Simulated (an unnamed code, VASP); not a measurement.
# RbBr in two plane-wave programs

One calculation is typed for both programs; each brings its own data sets and cutoff. How far apart do they land? The cell comes out of the VASP series on this material, whose earlier steps may have relaxed, scaled or displaced it; both programs get it as it stands.

Main program and level: unnamed code; plane waves, with VASP 6.6.1 beside it; relaxation of cell and atoms at r2SCAN with rVV10.

## Step 1: The structure

The structure is cubic, space group Fm-3m (No. 225). Conventional cell: a = 6.856 Å, b = 6.856 Å, c = 6.856 Å, α = 90.00°, β = 90.00°, γ = 90.00°. Nearest to Rb lie 6 Br at 3.43 Å. Br has 6 Rb at 3.43 Å nearest. Farther neighbours and most contacts between anions are not listed.

Coordinates:

```
Rb Br
1.0
     0.00000    3.42797    3.42797
     3.42797    0.00000    3.42797
     3.42797    3.42797    0.00000
Rb Br
1 1
Direct
  0.00000 0.00000 0.00000
  0.50000 0.50000 0.50000
```

## Step 2: VASP: relaxation of cell and atoms, r2SCAN with rVV10

The relaxed volume is the usual yardstick between codes: its relative difference is about their pressure difference at one cell divided by the bulk modulus.

Lines of VASP's logs that name or quote its potential files are left out.

Input file INCAR:

```
SYSTEM = RbBr
PREC = Accurate
ENCUT = 450
EDIFF = 1E-06
NELM = 100
ISMEAR = 0
SIGMA = 0.03
LREAL = .FALSE.
ALGO = Normal
METAGGA = R2SCAN
LUSE_VDW = .TRUE.
IVDW_NL = 2
BPARAM = 11.95
CPARAM = 0.0093
LASPH = .TRUE.
NBANDS = 14
LORBIT = 11
LWAVE = .FALSE.
LCHARG = .FALSE.
KPAR = 4
IBRION = 2
NSW = 50
ISIF = 3
EDIFFG = -0.006
```

Input file POSCAR:

```
RbBr
1.0
    0.0000000000      3.4279667368      3.4279667368
    3.4279667368      0.0000000000      3.4279667368
    3.4279667368      3.4279667368      0.0000000000
Rb Br
1 1
Direct
    0.0000000000      0.0000000000      0.0000000000
    0.5000000000      0.5000000000      0.5000000000
```

Input file KPOINTS:

```
Automatic mesh
0
Gamma
6 6 6
0 0 0
```

Potentials, in the order of the species: Rb_sv and Br (PBE family, release 64).

Launch:

```sh
mpirun -np 4 vasp_std
```

Numbers of over 12 decimals in the logs are rounded to 6 here.

The program printed:

```text
[banner, memory and clock lines left out]
running    4 mpi-ranks, on    1 nodes
 distrk:  each k-point on    1 cores,    4 groups
 distr:  one band on    1 cores,    1 groups

 POSCAR found type information on POSCAR RbBr
 POSCAR found :  2 types and       2 ions
|                                                                             |
|               ----> ADVICE to this user running VASP <----                  |
|                                                                             |
|     You have switched on vdW-DFT.                                           |
|     This routine was written and supplied by Jiri Klimes. We recommend      |
|     that you carefully read and cite the following publications:            |
|       J. Klimes, D.R. Bowler, A. Michelides                                 |
|          J. Phys.: Cond Matt. 22 022201 (2010)                              |
|       J. Klimes, D.R. Bowler, A. Michelides                                 |
|          Phys. Rev. B. 83, 195131 (2011)                                    |
|     and references therein.                                                 |
|                                                                             |

|                                                                             |
|               ----> ADVICE to this user running VASP <----                  |
|                                                                             |
|     You enforced a specific xc type in the INCAR file but a different       |
|     [... a line on the potential file left out ...]
|     I HOPE YOU KNOW WHAT YOU ARE DOING!                                     |
|                                                                             |

 LDA part: xc-table for (None), standard interpolation
 POSCAR, INCAR and KPOINTS ok, starting setup
 FFT: planning ... GRIDC
 FFT: planning ... GRID_SOFT
 FFT: planning ... GRID
 WAVECAR not read
 entering main loop
       N       E                     dE             d eps       ncg     rms          rms(c)
Total rVV10 correction in eV:      0.4504082    17.0030067
Total rVV10 correction in eV:      0.4504082    17.0030067
Total rVV10 correction in eV:      0.4504082    17.0030067
Total rVV10 correction in eV:      0.4504082    17.0030067
DAV:   1     0.531964592885E+02    0.53196E+02   -0.62024E+03   448   0.888E+02
DAV:   2    -0.291555106156E+02   -0.82352E+02   -0.74903E+02   608   0.164E+02
DAV:   3    -0.350581407224E+02   -0.59026E+01   -0.58607E+01   602   0.473E+01
DAV:   4    -0.352282373274E+02   -0.17010E+00   -0.16998E+00   668   0.754E+00
DAV:   5    -0.352295786761E+02   -0.13413E-02   -0.13413E-02   602   0.647E-01    0.232E+00
Total rVV10 correction in eV:      0.4650987    17.0030066
Total rVV10 correction in eV:      0.4650987    17.0030066
Total rVV10 correction in eV:      0.4650987    17.0030066
Total rVV10 correction in eV:      0.4650987    17.0030066
DAV:   6    -0.306788785390E+02    0.45507E+01   -0.10438E+00   708   0.663E+00    0.182E+00
Total rVV10 correction in eV:      0.4888557    17.0030066
Total rVV10 correction in eV:      0.4888557    17.0030066
Total rVV10 correction in eV:      0.4888557    17.0030066
Total rVV10 correction in eV:      0.4888557    17.0030066
DAV:   7    -0.306397701915E+02    0.39108E-01   -0.26179E-01   550   0.273E+00    0.760E-01
Total rVV10 correction in eV:      0.4895578    17.0030066
Total rVV10 correction in eV:      0.4895578    17.0030066
Total rVV10 correction in eV:      0.4895578    17.0030066
Total rVV10 correction in eV:      0.4895578    17.0030066
DAV:   8    -0.306448516030E+02   -0.50814E-02   -0.14042E-02   490   0.823E-01    0.447E-01
Total rVV10 correction in eV:      0.4980690    17.0030066
Total rVV10 correction in eV:      0.4980690    17.0030066
Total rVV10 correction in eV:      0.4980690    17.0030066
Total rVV10 correction in eV:      0.4980690    17.0030066
DAV:   9    -0.306510841340E+02   -0.62325E-02   -0.64587E-03   472   0.702E-01    0.110E-01
Total rVV10 correction in eV:      0.4985572    17.0030066
Total rVV10 correction in eV:      0.4985572    17.0030066
Total rVV10 correction in eV:      0.4985572    17.0030066
Total rVV10 correction in eV:      0.4985572    17.0030066
DAV:  10    -0.306511734485E+02   -0.89315E-04   -0.31034E-04   580   0.105E-01    0.480E-02
Total rVV10 correction in eV:      0.4992821    17.0030066
Total rVV10 correction in eV:      0.4992821    17.0030066
Total rVV10 correction in eV:      0.4992821    17.0030066
Total rVV10 correction in eV:      0.4992821    17.0030066
DAV:  11    -0.306513052387E+02   -0.13179E-03   -0.12546E-04   472   0.102E-01    0.561E-03
Total rVV10 correction in eV:      0.4993145    17.0030066
Total rVV10 correction in eV:      0.4993145    17.0030066
Total rVV10 correction in eV:      0.4993145    17.0030066
Total rVV10 correction in eV:      0.4993145    17.0030066
DAV:  12    -0.306513050986E+02    0.14012E-06   -0.31909E-06   564   0.154E-02
Total rVV10 correction in eV:      0.4994037    17.0030066
Total rVV10 correction in eV:      0.4994037    17.0030066
Total rVV10 correction in eV:      0.4994037    17.0030066
Total rVV10 correction in eV:      0.4994037    17.0030066
Total rVV10 correction in eV:      0.4993778    17.0030066
Total rVV10 correction in eV:      0.4993778    17.0030066
Total rVV10 correction in eV:      0.4993778    17.0030066
Total rVV10 correction in eV:      0.4993778    17.0030066
   1 F= -.30651305E+02 E0= -.30651305E+02  d E =-.306513E+02
 curvature:   0.00 expect dE= 0.000E+00 dE for cont linesearch  0.000E+00
 trial: gam= 0.00000 g(F)=  0.174E-60 g(S)=  0.321E-06 ort = 0.000E+00 (trialstep = 0.100E+01)
 search vector abs. value=  0.322E-06
 reached required accuracy - stopping structural energy minimisation
```

Hardware: 4 MPI ranks of AMD EPYC 7R43 (Zen 3), shared host.

Parts of OUTCAR (step 2):

```text
ion  position               nearest neighbor table
   1  0.000  0.000  0.000-   2 3.43   2 3.43   2 3.43   2 3.43   2 3.43   2 3.43
   2  0.500  0.500  0.500-   1 3.43   1 3.43   1 3.43   1 3.43   1 3.43   1 3.43

  LATTYP: Found a face centered cubic cell.
 ALAT       =     6.8559334736

 Subroutine GETGRP returns: Found 48 space group operations
 (whereof 48 operations were pure point group operations)

The static configuration has the point symmetry O_h .

 Found     16 irreducible k-points:

   k-points           NKPTS =     16   k-points in BZ     NKDIM =     16   number of bands    NBANDS=     14

   dimension x,y,z NGX =    36 NGY =   36 NGZ =   36
   dimension x,y,z NGXF=    72 NGYF=   72 NGZF=   72

   ENCUT  =  450.0 eV  33.07 Ry    5.75 a.u.   8.39  8.39  8.39*2*pi/ulx,y,z

   NELECT =      16.0000    total number of electrons

 k-points in reciprocal lattice and weights: Automatic mesh
   0.00000000  0.00000000  0.00000000       0.005
   0.16666667  0.00000000  0.00000000       0.037
   0.33333333  0.00000000  0.00000000       0.037
   0.50000000  0.00000000  0.00000000       0.019
   0.16666667  0.16666667  0.00000000       0.028
   0.33333333  0.16666667  0.00000000       0.111
   0.50000000  0.16666667  0.00000000       0.111
  -0.33333333  0.16666667  0.00000000       0.111
  -0.16666667  0.16666667  0.00000000       0.056
[...]
-0.33333333  0.33333333  0.16666667       0.111
  -0.33333333  0.50000000  0.16666667       0.056

 average (electrostatic) potential at core
       1 -43.0537       2 -69.6499

 E-fermi :  -1.9742

 k-point     1 :       0.0000    0.0000    0.0000
  band No.  band energies     occupation
    ...
      4     -10.8290      2.00000
      5     -10.8290      2.00000
      6      -2.1752      2.00000
      7      -2.1752      2.00000
      8      -2.1752      2.00000
      9       2.6776      0.00000
     10       5.6478      0.00000
     11       5.6478      0.00000
     12       5.6478      0.00000
     13       6.7519      0.00000
    ...

 k-point     2 :       0.1667    0.0000    0.0000
  band No.  band energies     occupation
    ...
      4     -10.8306      2.00000
      5     -10.8160      2.00000
      6      -2.4733      2.00000
      7      -2.2683      2.00000
      8      -2.2683      2.00000
      9       3.3139      0.00000
     10       5.4387      0.00000
     11       5.9907      0.00000
     12       5.9907      0.00000
     13       7.1687      0.00000
    ...

 k-point     3 :       0.3333    0.0000    0.0000
  band No.  band energies     occupation
    ...
      4     -10.8339      2.00000
      5     -10.7903      2.00000
      6      -2.9562      2.00000
      7      -2.4433      2.00000
      8      -2.4433      2.00000
      9       4.5144      0.00000
     10       5.5612      0.00000
     11       6.9489      0.00000
     12       6.9489      0.00000
     13       8.2007      0.00000
    ...

  Total        0.0021075      0.0021075      0.0021075      0.0000000      0.0000000     -0.0000000
  in kB        0.0419118      0.0419118      0.0419118      0.0000000      0.0000000     -0.0000000
  external PRESSURE =       0.0419118 kB  Pullay stress =       0.0000000 kB

  energy-cutoff  :      450.00
  volume of cell :       80.56
      direct lattice vectors                 reciprocal lattice vectors
     0.000000000  3.427966737  3.427966737    -0.145859058  0.145859058  0.145859058
     3.427966737  0.000000000  3.427966737     0.145859058 -0.145859058  0.145859058
     3.427966737  3.427966737  0.000000000     0.145859058  0.145859058 -0.145859058

 POSITION                                       TOTAL-FORCE (eV/Angst)
 -----------------------------------------------------------------------------------
      0.00000      0.00000      0.00000        -0.000000      0.000000     -0.000000
      3.42797      3.42797      3.42797         0.000000     -0.000000      0.000000
 -----------------------------------------------------------------------------------
    total drift:                                0.000000      0.000000      0.000000

  FREE ENERGIE OF THE ION-ELECTRON SYSTEM (eV)
  ---------------------------------------------------
  free  energy   TOTEN  =       -30.6513050986 eV

  energy  without entropy=      -30.6513050986  energy(sigma->0) =      -30.65130510

 reached required accuracy - stopping structural energy minimisation

 total charge
# of ion       s       p       d       tot
------------------------------------------
    1        1.941   5.409   0.021   7.371
    2        1.594   3.329   0.001   4.924
--------------------------------------------------
tot          3.535   8.738   0.022  12.295

[... 3 further parts left out ...]
```

## Step 3: unnamed code: relaxation of cell and atoms, r2SCAN with rVV10

The unnamed code runs on its default PAW (the set named soft_2) files.

The same cell, functional, mesh and smearing now go to the unnamed code, which takes its cutoff from its data sets.

Input file input.yaml:

```yaml
crystal:
  lattice:
    - [0.0, 3.4279667368, 3.4279667368]
    - [3.4279667368, 0.0, 3.4279667368]
    - [3.4279667368, 3.4279667368, 0.0]
  atoms:
    - { symbol: Rb, position: [0.0, 0.0, 0.0] }
    - { symbol: Br, position: [0.5, 0.5, 0.5] }
hamiltonian:
  xc: r2scan
  pseudopotentials: { kind: paw }
  dispersion: rvv10
kpoints:
  mp_grid: { grid: [6, 6, 6] }
scf:
  occupations: { method: gaussian, width: 0.03 }
relax:
  f_tol: 0.01
  max_steps: 60
  cell: { stress_tol: 0.05 }
output:
  forces: true
  stress: true
  write_density: true
  write_potential: true
  elf: true
  volumetric_format: npy
```

Launch:

```sh
dft run input.yaml --threads 4 --pin off --max-ram 9216MiB --backend cpu --events-out ev --progress --plain --runs-dir out
```

The program printed:

```text
Engine: dft, x86_64-unknown-linux-gnu
Pseudopotentials: kind: paw
Pseudopotential: Rb, paw, valence charge 9, recommended cutoff 500 eV (meta_gga), Rb.paw
Pseudopotential: Br, paw, valence charge 7, recommended cutoff 500 eV (meta_gga), Br.paw
Functional definition: r2SCAN+rVV10
  parameter k0 = 0.174
  parameter k1 = 0.065
  parameter a1 = 4.9479
  exchange = r2scan_x(k0 = k0, k1 = k1, a1 = a1)
  correlation = r2scan_c + rvv10(11.95, 0.0093)
Crystal: 2 atoms, lattice volume = 80.564 Å³
Basis set: ecut = 500 eV, 2085 PW (Γ), exchange–correlation on 160×160×160 points (64 copies of the dense FFT grid, shifted against one another)
Bands: 12, of which v1, the nominal top of the filled ones, is band 8 counted from 1 (7 counted from 0)
Symmetry: 48 space group operations
Space group: Fm-3m (ITA 225), of the structure as read, at distance tolerance 4.3e-5 Å
k-points: 16 of 216
Non-local potential: Rb, projectors of the file, l = 0: 3, l = 1: 2, l = 2: 2
Non-local potential: Br, projectors of the file, l = 0: 2, l = 1: 2, l = 2: 2
PAW form: soft (Blöchl's): semilocal exchange-correlation on the pseudo side does not see the compensation charge
rVV10 density: all electrons in the spheres
PAW frozen core: Rb, regenerated for the run's functional (the file was generated under x = pbe(κ = 0.804, μ = 0.219515), c = pbe(β = 0.066725))
PAW frozen core: Br, regenerated for the run's functional (the file was generated under x = pbe(κ = 0.804, μ = 0.219515), c = pbe(β = 0.066725))
PAW one-centre angular grid: Rb, 302 points (default); XC on 160 Gauss nodes
PAW one-centre angular grid: Br, 302 points (default); XC on 160 Gauss nodes
Initial density: superposition of atomic densities (neutral atoms: chi_scale 0, normalization atom), corrected by the library's trained network
Initial wavefunctions: pseudopotential atomic-orbital guess
Functional: x = r2scan, c = r2scan + rvv10(b = 11.95, C = 0.0093); τ floored in thin density (d = 2e-4 eV/Å³)
SCF iter   1: F=—  HF=-6071.900877 eV  |F-HF|=—  |Δ(HF+E_count)|=         —  Δρ=2.45e-3  dr2=1.75e-3  dr2_τ=2.33e-3  ethr=1.77e-3  ⟨swp⟩=8.1  Hψ=1419  notcnv=0
preconditioner: auto → none  [insulator: Δε(μ)=4.917 eV  Ē_g=14.101 eV  σ=0.030 eV  W_gap=1.00  n_scr=14 (ndim 8)  ℏωp=15.5 eV  f_vac=0.072  D(μ)=0.00/eV (n_scr^D=0)  ε∞_Penn≈2.2]
SCF iter   2: F=—  HF=-6071.917387 eV  |F-HF|=—  |Δ(HF+E_count)|=   1.65e-2  Δρ=1.33e-3  dr2=3.94e-4  dr2_τ=8.18e-5  ethr=1.10e-5  ⟨swp⟩=3.2  Hψ=591  notcnv=0
SCF iter   3: F=—  HF=-6071.917562 eV  |F-HF|=—  |Δ(HF+E_count)|=   1.76e-4  Δρ=1.33e-4  dr2=9.64e-6  dr2_τ=3.90e-6  ethr=2.46e-6  ⟨swp⟩=2.0  Hψ=350  notcnv=0
SCF iter   4: F=—  HF=-6071.917575 eV  |F-HF|=—  |Δ(HF+E_count)|=   1.26e-5  Δρ=5.51e-5  dr2=3.44e-6  dr2_τ=5.19e-7  ethr=6.03e-8  ⟨swp⟩=2.0  Hψ=309  notcnv=0
iter 5 did not close the SCF: its close was put off for the readings that it lacked (scf_convergence_deferred on its scf_iter line)
SCF iter   5: F=-6071.917574 eV  HF=-6071.917574 eV  |F-HF|=4.30e-8  |Δ(HF+E_count)|=   1.03e-6  Δρ=1.18e-5  dr2=6.95e-8  dr2_τ=3.97e-8  ethr=2.15e-8  ⟨swp⟩=2.0  Hψ=276  notcnv=0
SCF iter   6: F=-6071.917574 eV  HF=-6071.917574 eV  |F-HF|=5.80e-9  |Δ(HF+E_count)|=   5.35e-8  Δρ=4.46e-6  dr2=8.61e-9  dr2_τ=4.00e-9  ethr=4.34e-10  ⟨swp⟩=7.0  Hψ=1322  notcnv=0
SCF 1 converged in 6 iterations: F = -6071.917574 eV  dr2 = 8.61e-9
  greatest PAW one-centre occupation: 0.973 electrons in one spin orbital (limit 2), on the Rb atom at site 0 (counted from 0), in its partial waves of l = 0
relax step   1: F+E_penalty+E_count = -6071.91757412 eV  Δ(F+E_penalty+E_count) = +0.000e0 eV  max|allowed force component| = 1.065e-29 eV/Å  Δτ_max = 0.0000 Å  P = -0.063 GPa  Ω = 80.564 Å³  (6 SCF iters, dr2 threshold 1.00e-7 eV, accepted)
[...]
relax step   2: F+E_penalty+E_count = -6071.91764492 eV  Δ(F+E_penalty+E_count) = -7.080e-5 eV  max|allowed force component| = 7.626e-30 eV/Å  Δτ_max = 0.0000 Å  P = -0.032 GPa  Ω = 80.402 Å³  energy of the carried Pulay correction = +2.249e-5 eV  (4 SCF iters, dr2 threshold 1.01e-8 eV, accepted)
[...]
relax step   3: F+E_penalty+E_count = -6071.91760708 eV  Δ(F+E_penalty+E_count) = +3.784e-5 eV  max|allowed force component| = 2.656e-29 eV/Å  Δτ_max = 0.0000 Å  P = -0.032 GPa  Ω = 80.402 Å³  stress off target by 3.22e-2 GPa  SCF on the basis re-selected at this cell (its energy is not comparable with the rows above)  (4 SCF iters)
basis re-selected at this cell: Δ(F+E_penalty+E_count) = +3.784e-5 eV, ΔP = -0.000 GPa vs the last step (what re-selecting the basis moved, of the pressure what is left beyond the Pulay correction that the steps carried, after the strain that the cell walked since its last selection, with what the two solves' SCF thresholds leave and, on support functions, any second-order correction that the steps lacked; it is no m [...]
SCF converged after 4 iterations
Free energy (F): -6071.917607 eV
Harris-Foulkes:  -6071.917607 eV  (|F-HF|=1.27e-11)
Internal energy: -6071.917607 eV  (E = F + TS)
E sigma→0 (E₀):  -6071.917607 eV
Fermi energy:    3.234538 eV
--- Per-component energies (eV) ---
  E_band       = -117.184287
  E_kinetic    = 328.049265
  E_local      = -798.216315  (includes V_loc(G=0)·N_el)
  E_nonlocal   = 241.893392
  E_hartree    = 205.902049
  E_xc         = -373.694157
  E_vxc        = -266.825612  (∫ρ·V_xc dr)
  E_paw        = -4904.907482  (= ΣΔE_a)
  E_vpaw       = -48.068646  (= ΣTr[D̂ρ^β])
  E_aug_tail   = -0.000000  (compensation charges beyond the density's cutoff)
  E_vtau       = 14.179548  (kinetic-family band-sum trace: ∫τ·v_τ [+ j·A + Jᵃ·Aᵃ] dr)
  E_ewald      = -770.639238
  E_core_change = -0.305121  (= ΣΔE_core)
  E_smearing   = -0.000000  (= −TS)
  E_closure    = -0.000000  (closes the sum)
  Σ components = -6071.917607   (vs F -6071.917607, Δ=0.00e0)
--- Forces (eV/Å), atoms counted from 1 ---
  atom   1  Rb    -0.00000000     0.00000000    -0.00000000
  atom   2  Br     0.00000000    -0.00000000    -0.00000000
  max |Σ_I F_I| component: 4.79e-29 eV/Å
--- Stress (GPa, compression-positive) ---
       -0.032190      -0.000000      -0.000000
       -0.000000      -0.032190      -0.000000
       -0.000000       0.000000      -0.032190
  P = ⅓ Tr σ = -0.0322 GPa (-0.322 kbar)
--- Band table (eV; the first three rows and the last of 16) ---
  k-point 0: bands = [... 4 lower, -7.8621, 0.8050, 0.8050, 0.8050, 5.6639, 8.6289, 8.6289, 8.6289]
  k-point 1: bands = [... 4 lower, -7.8485, 0.5059, 0.7118, 0.7118, 6.3023, 8.4188, 8.9714, 8.9714]
  k-point 2: bands = [... 4 lower, -7.8217, 0.0215, 0.5367, 0.5367, 7.5043, 8.5461, 9.9290, 9.9290]
  k-point 15: bands = [... 4 lower, -7.8644, 0.3742, 0.3962, 0.5348, 7.4876, 9.1990, 9.4565, 10.5865]
--- Relaxed structure (2 steps of the walk, 2 accepted, 1 SCFs on fresh bases) ---
  F+E_penalty+E_count = -6071.91760708 eV   max|allowed force component| = 2.656e-29 eV/Å   (the final SCF, on the basis selected at the relaxed cell)
  cell:  # Å, volume = 80.4017 Å³
    - [0, 3.425667, 3.425667]
    - [3.425667, 0, 3.425667]
    - [3.425667, 3.425667, 0]
  atoms:
    - { symbol: Rb, position: [0, 0, 0] }
    - { symbol: Br, position: [0.500000, 0.500000, 0.500000] }
```

The job ended after 5.3 s (4 threads of INTEL XEON PLATINUM 8581C at 2.10GHz (Emerald Rapids), shared host; peak memory 0.69 GiB).

## Step 4: Differences

Known differences besides the PAW data sets themselves: VASP keeps PBE cores, the unnamed code makes them for the functional; both relaxations stop at a tolerance, which leaves soft axes loose, and VASP keeps its plane-wave basis; the cutoff is 500 eV in the unnamed code and 450 eV in VASP; the unnamed code adds a Pulay correction to the stress that steers its cell, VASP none. Total energies have different zeros and are not compared.

Compared:

```tsv
quantity	unnamed code	VASP	difference
volume (Å³)	80.40	80.56	-0.20 %
edge a after relaxation, in the typed setting (Å)	4.845	4.848	-0.07 %
```

The walks stopped with -0.03 GPa left in the unnamed code and 0.00 GPa in VASP; each walk ends within a tolerance, so the volume difference is uncertain by about these residues over the bulk modulus, most in soft cells.

## Step 5: Summary of results

```yaml
difference_in_volume_relaxation_of_cell_and_atoms_r2scan_with_rvv10: -0.20 %
```

**Reading.** The difference in volume is -0.20 % (relaxation of cell and atoms, r2SCAN with rVV10), within the 1.2 % picked in this series as the mark of a large difference, as far as the stopping tolerances let one tell. 1 further run on this material is not shown. Differences of this kind measure data sets and numerical settings, not the functional's error against experiment.

[Lines on the potential files, build, host, timing and source positions are cut from VASP's logs without a mark.]

[Logs are printed without paths, hosts, clocks, repeated set-up lines and the standing remarks that a program may print on its own settings, such as how far it seeks lower states.]

[Hosts, paths, dates, database ids (printed as entryN), source tags and the programs' standing remarks are cut or masked in the printed files.]
